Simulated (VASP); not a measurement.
# Ta2O5 (C2/c) in VASP: a series of runs, part 2 of 2

VASP 6.6.1. Earlier steps stand in the parts before.

**3. Single point, r2SCAN (12.69 Å³/atom)**

This run uses another cell than the first one, of 12.69 Å³/atom.

File POSCAR:

```
Ta2O5
1.0
    6.4856423419     -2.4863381862      0.1163940579
    6.4856423419      2.4863381862      0.1163940579
   -1.2845470001      0.0000000000      5.4872770369
Ta O
4 10
Direct
    0.8935422364      0.3908633146      0.2721147888
    0.6091366854      0.1064577636      0.2278852112
    0.1064577636      0.6091366854      0.7278852112
    0.3908633146      0.8935422364      0.7721147888
    0.8744326567      0.1255673433      0.2500000000
    0.1255673433      0.8744326567      0.7500000000
    0.3395655418      0.4290028352      1.0041251197
    0.5709971648      0.6604344582      0.4958748803
    0.6604344582      0.5709971648     -0.0041251197
    0.4290028352      0.3395655418      0.5041251197
    0.8602905812      0.7323600366      0.3728353168
    0.2676399634      0.1397094188      0.1271646832
    0.1397094188      0.2676399634      0.6271646832
    0.7323600366      0.8602905812      0.8728353168
```

File INCAR.step1:

```
SYSTEM = Ta2O5
PREC     = Accurate       ! precision mode
ENCUT    = 520            ! plane-wave cutoff, eV
ISMEAR   = 0              ! smearing method
SIGMA    = 0.02           ! smearing width, eV
LREAL    = .FALSE.        ! projectors in reciprocal space
LASPH    = .TRUE.         ! aspherical terms in the spheres
NELM     = 80             ! most SCF steps
NBANDS   = 65             ! bands
GGA      = PE             ! functional
ALGO     = Normal         ! electronic algorithm
EDIFF    = 1E-4           ! SCF threshold, eV
LWAVE    = .TRUE.         ! write WAVECAR
LCHARG   = .FALSE.        ! write CHGCAR
```

File INCAR.step2:

```
SYSTEM = Ta2O5
PREC     = Accurate       ! precision mode
ENCUT    = 520            ! plane-wave cutoff, eV
EDIFF    = 1E-6           ! SCF threshold, eV
ISMEAR   = 0              ! smearing method
SIGMA    = 0.02           ! smearing width, eV
LREAL    = .FALSE.        ! projectors in reciprocal space
LASPH    = .TRUE.         ! aspherical terms in the spheres
NELM     = 80             ! most SCF steps
ALGO     = Normal         ! electronic algorithm
ISIF     = 2              ! what is computed and relaxed
LWAVE    = .FALSE.        ! write WAVECAR
LCHARG   = .FALSE.        ! write CHGCAR
METAGGA  = R2SCAN         ! meta-GGA
LMIXTAU  = .TRUE.       
NBANDS   = 65             ! bands
ISTART   = 1
```

File KPOINTS:

```
Automatic mesh
0
G
  6 6 4
  0 0 0
```

Potentials or basis: VASP PAW PBE potentials, release 64 (Ta_pv, O).

Started as:

```console
> cat potpaw_PBE.64/Ta_pv/POTCAR potpaw_PBE.64/O/POTCAR > POTCAR
> cp INCAR.step1 INCAR
> mpirun -np 1 vasp_std > vasp.out
> cp INCAR.step2 INCAR
> mpirun -np 1 vasp_std > vasp.out
```

OUTCAR:

```text
SYSTEM = Ta2O5
   PREC = Accurate
   ENCUT = 520
   EDIFF = 1E-6
   ISMEAR = 0
   LREAL = .FALSE.
   LASPH = .TRUE.
   NELM = 80
   ISIF = 2
   METAGGA = R2SCAN
   ISTART = 1

 ion  position               nearest neighbor table
   1  0.894  0.391  0.272-   9 1.84   5 1.92  12 2.00   8 2.01  11 2.17  13 2.19   3 3.38
   2  0.609  0.106  0.228-  10 1.84   5 1.92  11 2.00   7 2.01  12 2.17  14 2.19   4 3.38
   3  0.106  0.609  0.728-   7 1.84   6 1.92  14 2.00  10 2.01  13 2.17  11 2.19   1 3.38
   4  0.391  0.894  0.772-   8 1.84   6 1.92  13 2.00   9 2.01  14 2.17  12 2.19   2 3.38
   5  0.874  0.126  0.250-   1 1.92   2 1.92
   6  0.126  0.874  0.750-   3 1.92   4 1.92
   7  0.340  0.429  0.004-   3 1.84   2 2.01
   8  0.571  0.660  0.496-   4 1.84   1 2.01
   9  0.660  0.571  0.996-   1 1.84   4 2.01
  10  0.429  0.340  0.504-   2 1.84   3 2.01
  11  0.860  0.732  0.373-   2 2.00   1 2.17   3 2.19
  12  0.268  0.140  0.127-   1 2.00   2 2.17   4 2.19
  13  0.140  0.268  0.627-   4 2.00   3 2.17   1 2.19
  14  0.732  0.860  0.873-   3 2.00   4 2.17   2 2.19

  LATTYP: Found a base centered monoclinic cell.
 ALAT       =    12.9733733722
 B/A-ratio  =     0.3832986402
 C/A-ratio  =     0.4343993608
 COS(beta)  =    -0.2104254716

  Lattice vectors:

 A1 = (   6.4856423419,  -2.4863381862,   0.1163940579)
 A2 = (   6.4856423419,   2.4863381862,   0.1163940579)
 A3 = (  -1.2845470001,   0.0000000000,   5.4872770369)

Analysis of symmetry for initial positions (statically):
=====================================================================
 Subroutine PRICEL returns:
 Original cell was already a primitive cell.

 Routine SETGRP: Setting up the symmetry group for a
 base centered monoclinic supercell.

 Subroutine GETGRP returns: Found  4 space group operations
 (whereof  2 operations were pure point group operations)
 out of a pool of  4 trial point group operations.

The static configuration has the point symmetry S_2 .
 The point group associated with its full space group is C_2h.

Analysis of symmetry for dynamics (positions and initial velocities):
=====================================================================
 Subroutine PRICEL returns:
 Original cell was already a primitive cell.

 Routine SETGRP: Setting up the symmetry group for a
 base centered monoclinic supercell.

 Subroutine GETGRP returns: Found  4 space group operations
 (whereof  2 operations were pure point group operations)
 out of a pool of  4 trial point group operations.

The dynamic configuration has the point symmetry S_2 .
 The point group associated with its full space group is C_2h.

 Subroutine INISYM returns: Found  4 space group operations
 (whereof  2 operations are pure point group operations),
 and found     1 'primitive' translations

----------------------------------------------------------------------------------------

                                     Primitive cell

  volume of cell :     177.7137

  direct lattice vectors                    reciprocal lattice vectors
     6.485642342 -2.486338186  0.116394058     0.076770838 -0.201098951  0.017971710
     6.485642342  2.486338186  0.116394058     0.076770838  0.201098951  0.017971710
    -1.284547000  0.000000000  5.487277037    -0.003256868  0.000000000  0.181477333

  length of vectors
[... 95 lines left out ...]
   NGXF,Y,Z  is equivalent  to a cutoff of  25.85, 25.85, 24.78 a.u.
 SYSTEM =  Ta2O5
   PREC   = accura    normal or accurate (medium, high low for compatibility)
   ISTART =      1    job   : 0-new  1-cont  2-samecut
   ICHARG =      0    charge: 1-file 2-atom 10-const
   ISPIN  =      1    spin polarized calculation?
   LNONCOLLINEAR =      F non collinear calculations
   LSORBIT =      F    spin-orbit coupling
   LASPH  =      T    aspherical Exc in radial PAW
   ENCUT  =  520.0 eV  38.22 Ry    6.18 a.u.  12.92 12.92 10.48*2*pi/ulx,y,z
   NELM   =     80;   NELMIN=  2; NELMDL=  0     # of ELM steps
   EDIFF  = 0.1E-05   stopping-criterion for ELM
   LREAL  =      F    real-space projection
   EDIFFG = 0.1E-04   stopping-criterion for IOM
   NSW    =      0    number of steps for IOM
   IBRION =     -1    ionic relax: 0-MD 1-quasi-New 2-CG
   NFREE  =      0    steps in history (QN), initial steepest desc. (CG)
   ISIF   =      2    stress and relaxation
   ISYM   =      2    0-nonsym 1-usesym 2-fastsym
   POTIM  = 0.5000    time-step for ionic-motion
   TEBEG  =    0.0;   TEEND  =   0.0 temperature during run
   PSTRESS=    0.0 pullay stress
   NELECT =     104.0000    total number of electrons
   NUPDOWN=      -1.0000    fix difference up-down
   EMIN   =  10.00;   EMAX   =-10.00  energy-range for DOS
   EFERMI =   0.00;   METHOD = LEGACY
   ISMEAR =     0;   SIGMA  =   0.02  broadening in eV -4-tet -1-fermi 0-gaus
   EFERMI_NEDOS =   21; number of points for ismear=-14 and -15
   IALGO  =     38    algorithm
   IMIX   =      4    mixing-type and parameters
     AMIX     =   0.40;   BMIX     =  1.00
     AMIX_MAG =   1.60;   BMIX_MAG =  1.00
  volume/ion in A,a.u.               =      12.69        85.66
  Fermi-wavevector in a.u.,A,eV,Ry     =   1.369343  2.587684 25.512299  1.875101
  Thomas-Fermi vector in A             =   2.495227
   LORBIT       =      0    0 simple, 1 ext, 2 COOP (PROOUT), +10 PAW based schemes
   METAGGA = R2SCAN    functional components
   LHFCALC =     F    Hartree Fock is set to
   AEXX    =    0.0000 exact exchange contribution
   IVDW    =     0    specifies the selected vdW correction
   LEPSILON=     F    determine dielectric tensor
   LRPA    =     F    only Hartree local field effects (RPA)
 non-spin polarized calculation
 Gauss-broadening in eV      SIGMA  =   0.02
  energy-cutoff  :      520.00
  volume of cell :      177.71
 maximum number of plane-waves:      4807
 NGX is ok and might be reduce to    54
   NGX = 25   NGY = 25   NGZ = 21

 number of electron     104.0000017 magnetization

 Free energy of the ion-electron system (eV)
  ---------------------------------------------------
  ext. energy  EPLUGINS =         0.00000000
  ---------------------------------------------------
  free energy    TOTEN  =      -297.08172454 eV

  energy without entropy =     -297.08172454  energy(sigma->0) =     -297.08172454

 E-fermi :   1.2263     XC(G=0): -11.3074

 val. band max:        1.0174751651   @ k =   0.0000   0.0000   0.0000
 cond. band min:       4.4623297075   @ k =  -0.3333   0.5000   0.2500
 fundamental gap:      3.4448545423
 Fermi energy:         1.2263196692

 k-point     1 :       0.0000    0.0000    0.0000
  band No.  band energies     occupation
      1     -34.4360      2.00000
      2     -34.4308      2.00000
      3     -34.3863      2.00000
      4     -34.3798      2.00000
      5     -34.3424      2.00000
      6     -34.3315      2.00000
[... 1597 lines left out ...]
     63       7.3526      0.00000
     64       7.4655      0.00000

 [... further k-points ...]

 [bands above 64 left out]

------------------------ aborting loop because EDIFF is reached ----------------------------------------

  FORCE on cell =-STRESS in cart. coord.  units (eV):
  Direction    XX          YY          ZZ          XY          YZ          ZX
  --------------------------------------------------------------------------------------
  -------------------------------------------------------------------------------------
  Total       -6.4242444     -6.4009958     -6.0609754      0.0000000      0.0000000      0.0134809
  in kB      -57.9177703    -57.7081721    -54.6427191      0.0000000      0.0000000      0.1215367
  external PRESSURE =     -56.7562205 kB  Pullay stress =       0.0000000 kB

 VOLUME and BASIS-vectors are now :
 -----------------------------------------------------------------------------
  energy-cutoff  :      520.00
  volume of cell :      177.71
      direct lattice vectors                 reciprocal lattice vectors
     6.485642342 -2.486338186  0.116394058     0.076770838 -0.201098951  0.017971710
     6.485642342  2.486338186  0.116394058     0.076770838  0.201098951  0.017971710
    -1.284547000  0.000000000  5.487277037    -0.003256868  0.000000000  0.181477333

 POSITION                                       TOTAL-FORCE (eV/Angst)
 -----------------------------------------------------------------------------------
      7.98065     -1.24983      1.64267         0.051748     -0.057476      0.101559
      4.34836     -1.24983      1.33376        -0.051748     -0.057476     -0.101559
      3.70609      1.24983      4.07740        -0.051748      0.057476     -0.101559
      7.33838      1.24983      4.38630         0.051748      0.057476      0.101559
      6.16451     -1.86193      1.48821        -0.000000     -0.076771      0.000000
      5.52223      1.86193      4.23185         0.000000      0.076771      0.000000
      4.97936      0.22237      0.11209         0.024741     -0.060092      0.121068
      7.34965      0.22237      2.86433        -0.024741     -0.060092     -0.121068
      6.70738     -0.22237      5.60797        -0.024741      0.060092     -0.121068
      4.33709     -0.22237      2.85573         0.024741      0.060092      0.121068
      9.85044     -0.31808      2.23123        -0.012826     -0.030666      0.004270
      2.47857     -0.31808      0.74520         0.012826     -0.030666     -0.004270
      1.83630      0.31808      3.48884         0.012826      0.030666     -0.004270
      9.20816      0.31808      4.97486        -0.012826      0.030666      0.004270
 -----------------------------------------------------------------------------------
    total drift:                                0.000000      0.000000      0.000000

  FREE ENERGIE OF THE ION-ELECTRON SYSTEM (eV)
  ---------------------------------------------------
  free  energy   TOTEN  =      -297.0817245394 eV

  energy  without entropy=     -297.0817245394  energy(sigma->0) =     -297.08172454
```

It took 75 min on 1 thread of Oxide Virtual Turin-like, shared host; peak memory 0.59 GiB.

Results:

```
Free energy            : -297.0817 eV
Pressure               : -5.7 GPa
Largest force          : 0.137 eV/Å
Band gap on the k mesh : 3.44 eV (least direct gap 3.59 eV)
```

Forces on the atoms (eV/Å):
```
Ta   0.052 -0.057  0.102
Ta  -0.052 -0.057 -0.102
Ta  -0.052  0.057 -0.102
Ta   0.052  0.057  0.102
O    0.000 -0.077  0.000
O    0.000  0.077  0.000
O    0.025 -0.060  0.121
O   -0.025 -0.060 -0.121
O   -0.025  0.060 -0.121
O    0.025  0.060  0.121
O   -0.013 -0.031  0.004
O    0.013 -0.031 -0.004
O    0.013  0.031 -0.004
O   -0.013  0.031  0.004
```

Levels at points of the mesh, in eV from the valence-band top:
| k point | band 48 | band 49 | band 50 | band 51 | band 52 | band 53 | band 54 | band 55 | band 56 | band 57 |
| --- | --- | --- | --- | --- | --- | --- | --- | --- | --- | --- |
| (0.00, 0.00, 0.00) | -0.81 | -0.73 | -0.60 | -0.40 | 0.00 | 3.76 | 3.82 | 4.37 | 4.39 | 4.69 |
| (0.50, 0.00, 0.00) | -0.80 | -0.61 | -0.59 | -0.46 | -0.38 | 3.48 | 4.00 | 4.10 | 4.57 | 4.59 |
| (0.50, 0.50, 0.00) | -0.88 | -0.62 | -0.48 | -0.35 | -0.07 | 3.64 | 3.73 | 3.81 | 4.36 | 4.54 |
| (0.00, 0.00, 0.50) | -0.73 | -0.64 | -0.64 | -0.28 | -0.28 | 4.04 | 4.04 | 4.48 | 4.48 | 5.08 |
| (0.50, 0.00, 0.50) | -1.16 | -1.11 | -0.77 | -0.59 | -0.47 | 3.85 | 4.13 | 4.17 | 4.63 | 4.98 |
| (0.50, 0.50, 0.50) | -0.92 | -0.51 | -0.51 | -0.31 | -0.31 | 3.55 | 3.55 | 4.85 | 4.85 | 5.04 |

Caveat: the cell stands under tension; the PAW data sets were made with another functional, which shifts forces and pressure a little; spin-orbit coupling is left out, which moves the levels of the heavy elements. A k mesh can miss the band edges.

**4. Single point, r2SCAN**

This run uses another cell than the first one, of 11.98 Å³/atom.

File POSCAR:

```
Ta2O5
1.0
    6.4093603326     -2.4338704189      0.0256614171
    6.4093603326      2.4338704189      0.0256614171
   -1.3440004176      0.0000000000      5.3683113647
Ta O
4 10
Direct
    0.8939388474      0.3865977303      0.2654197233
    0.6134022697      0.1060611526      0.2345802767
    0.1060611526      0.6134022697      0.7345802767
    0.3865977303      0.8939388474      0.7654197233
    0.8967245840      0.1032754160      0.2500000000
    0.1032754160      0.8967245840      0.7500000000
    0.3350168011      0.4444745033      1.0249538200
    0.5555254967      0.6649831989      0.4750461800
    0.6649831989      0.5555254967     -0.0249538200
    0.4444745033      0.3350168011      0.5249538200
    0.8656121619      0.7245022968      0.3723445115
    0.2754977032      0.1343878381      0.1276554885
    0.1343878381      0.2754977032      0.6276554885
    0.7245022968      0.8656121619      0.8723445115
```

File INCAR.step1:

```
SYSTEM = Ta2O5
ALGO = Normal ; EDIFF = 1E-4
ENCUT = 520 ; GGA = PE
ISMEAR = 0 ; LASPH = .TRUE.
LCHARG = .FALSE. ; LREAL = .FALSE.
LWAVE = .TRUE. ; NBANDS = 65
NELM = 80 ; PREC = Accurate
SIGMA = 0.02
```

File INCAR.step2:

```
SYSTEM = Ta2O5
ALGO = Normal ; EDIFF = 1E-7
ENCUT = 520 ; ISIF = 2
ISMEAR = 0 ; ISTART = 1
LASPH = .TRUE. ; LCHARG = .TRUE.
LELF = .TRUE. ; LMIXTAU = .TRUE.
LREAL = .FALSE. ; LVHAR = .TRUE.
LWAVE = .FALSE. ; METAGGA = R2SCAN
NBANDS = 65 ; NELM = 80
PREC = Accurate ; SIGMA = 0.02
```

File KPOINTS:

```
k-points
0
G
  6 6 4
  0 0 0
```

Started as:

```console
> cat potpaw_PBE.64/Ta_pv/POTCAR potpaw_PBE.64/O/POTCAR > POTCAR
> cp INCAR.step1 INCAR
> mpirun -np 1 vasp_std > vasp.out
> cp INCAR.step2 INCAR
> mpirun -np 1 vasp_std > vasp.out
```

It took 69 min on 1 thread of Oxide Virtual Turin-like, shared host; peak memory 0.59 GiB.

The run converged. Its results:

```yaml
Free_energy: -297.2584 eV
Pressure: 1.6 GPa
Largest_force: 0.137 eV/Å
Band_gap_on_the_k_mesh: 3.66 eV (least direct gap 3.83 eV)
```

Forces in eV/Å, atoms in the order of the input:
```
Ta   0.055 -0.060  0.102
Ta  -0.055 -0.060 -0.102
Ta  -0.055  0.060 -0.102
Ta   0.055  0.060  0.102
O    0.000 -0.091  0.000
O    0.000  0.091  0.000
O    0.029 -0.047  0.125
O   -0.029 -0.047 -0.125
O   -0.029  0.047 -0.125
O    0.029  0.047  0.125
O   -0.011 -0.036  0.008
O    0.011 -0.036 -0.008
O    0.011  0.036 -0.008
O   -0.011  0.036  0.008
```

Stress tensor (GPa, compression positive):
```
1.47 0.00 0.00
0.00 1.41 0.00
0.00 0.00 1.77
```

Levels at points of the mesh, in eV from the valence-band top:
```csv
k point,band 49,band 50,band 51,band 52,band 53,band 54,band 55,band 56
"(0.00, 0.00, 0.00)",-0.63,-0.51,-0.38,0.00,3.94,4.11,4.58,4.65
"(0.50, 0.00, 0.00)",-0.50,-0.49,-0.35,-0.30,3.68,4.29,4.29,4.59
"(0.50, 0.50, 0.00)",-0.54,-0.38,-0.27,-0.06,3.92,3.92,3.94,4.59
"(0.00, 0.00, 0.50)",-0.56,-0.56,-0.29,-0.29,4.25,4.25,4.69,4.69
"(0.50, 0.00, 0.50)",-1.06,-0.68,-0.54,-0.47,4.11,4.18,4.42,4.87
"(0.50, 0.50, 0.50)",-0.42,-0.42,-0.26,-0.26,3.85,3.85,5.03,5.03
```

Caveat: the PAW data sets were made with another functional, which shifts forces and pressure a little; spin-orbit coupling is left out, which moves the levels of the heavy elements.

**5. Summary**

| cell | gap on the mesh (eV) | pressure (GPa) | largest force (eV/Å) |
| --- | --- | --- | --- |
| a = 6.809, b = 6.809, c = 5.483 Å, angles 103.9, 103.9, 41.4°, 14 atoms, atomic positions A | 3.77 | 5.8 | 0.14 |
| a = 6.947, b = 6.947, c = 5.636 Å, angles 101.3, 101.3, 41.9°, 14 atoms, atomic positions B | 3.44 | -5.7 | 0.14 |
| a = 6.856, b = 6.856, c = 5.534 Å, angles 102.9, 102.9, 41.6°, 14 atoms, atomic positions C | 3.66 | 1.6 | 0.14 |

Alike in all rows: task single point; level r2SCAN; potentials or basis VASP PAW PBE potentials, release 64 (Ta_pv, O); no spin polarisation; k mesh 6 × 6 × 4; cutoff (eV) 520; smearing gaussian 0.02 eV.

Caveats: the PAW data sets were made with another functional, which shifts forces and pressure a little; spin-orbit coupling is left out, which moves the levels of the heavy elements; the cell stands under pressure (at least some runs); the cell stands under tension (at least some runs).

Total energies depend on the potentials used, so only differences within one code and one set of settings carry meaning.
